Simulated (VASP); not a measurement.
BaHg, 2 atoms in the cell. It takes space group Pm-3m (No. 221, cubic). Conventional cell: a = 4.179 Å, b = 4.179 Å, c = 4.179 Å, α = 90.00°, β = 90.00°, γ = 90.00°. Ba (site symmetry m-3m) has 8 Hg at 3.62 Å as nearest neighbours. Hg (site symmetry m-3m) has 8 Ba at 3.62 Å as nearest neighbours. The cell comes from a database or a generator and needn't be the stable form of this composition.

```yaml
Program: VASP 6.6.1
Task: single point
Functional: PBE
Potentials_or_basis: VASP PAW PBE potentials, release 64 (Ba_sv, Hg)
Cutoff: 520 eV
k_mesh: 12 × 12 × 12
Occupations: gaussian, width 0.15 eV
Spin: no spin polarisation
Dipole_correction: no
Further_INCAR_settings: ALGO = Normal; EDIFF = 1e-06; NBANDS = 18
```

Potentials or basis: VASP PAW PBE potentials, release 64 (Ba_sv, Hg).

The run is started by

```console
$ cat potpaw_PBE.64/Ba_sv/POTCAR potpaw_PBE.64/Hg/POTCAR > POTCAR
$ mpirun -np 1 vasp_std > vasp.out
```

Hardware: 1 thread of AMD EPYC 7R13 Processor (Zen 3), on a shared host.

Question: Estimate the wall time of this run.

Answer: Run time: 69 s on 1 thread of AMD EPYC 7R13 Processor (Zen 3), with other jobs on the host, peak memory 0.23 GiB. Counts: scf iterations 12, k points 84.
